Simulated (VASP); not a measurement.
Input of a VASP 6.6.1 run:

The input INCAR:

```
PREC     = Accurate       # precision mode
ENCUT    = 520            # plane-wave cutoff, eV
EDIFF    = 1E-6           # SCF threshold, eV
ISMEAR   = 1              # smearing method
SIGMA    = 0.05           # smearing width, eV
LREAL    = F              # projectors in reciprocal space
LASPH    = T              # aspherical terms in the spheres
NELM     = 80             # most SCF steps
ALGO     = Normal         # electronic algorithm
ISIF     = 2              # what is computed and relaxed
LWAVE    = F              # write WAVECAR
LCHARG   = T              # write CHGCAR
GGA      = PS             # functional
LELF     = T              # ELF
LVHAR    = T            
NBANDS   = 33             # bands
```

File KPOINTS:

```
Automatic mesh
0
Gamma
  7 7 7
```

File POSCAR:

```
Ti3Sn
1.0
    4.6027535751      0.0000000000      0.0000000000
    2.3013767875      3.9861015234      0.0000000000
    2.3013767875      1.3287005078      3.7581325569
Ti Sn
3 1
Direct
    0.7500000000      0.7500000000      0.7500000000
    0.2500000000      0.2500000000      0.2500000000
    0.0000000000      0.0000000000      0.0000000000
    0.5000000000      0.5000000000      0.5000000000
```

Potentials or basis: VASP PAW PBE potentials, release 64 (Ti_sv, Sn_d).

Launch:

```console
$ cat potpaw_PBE.64/Ti_sv/POTCAR potpaw_PBE.64/Sn_d/POTCAR > POTCAR
$ mpirun -np 1 vasp_std > vasp.out
```

Task: What does it give for the pressure?

Result: -0.1 GPa.

Task: What does it give for the band gap on the k mesh?

Result: Zero (band 25 reaches 9.74 eV, above the bottom of band 26 at 9.47 eV).

Caveat: the PAW data sets were made with another functional, which shifts forces and pressure a little; spin-orbit coupling is left out, which moves the levels of the heavy elements.

The PBEsol single point behind this (4 atoms in its input) needed 2.7 min on one MPI rank of AMD EPYC 7R13. The host was shared with other jobs.
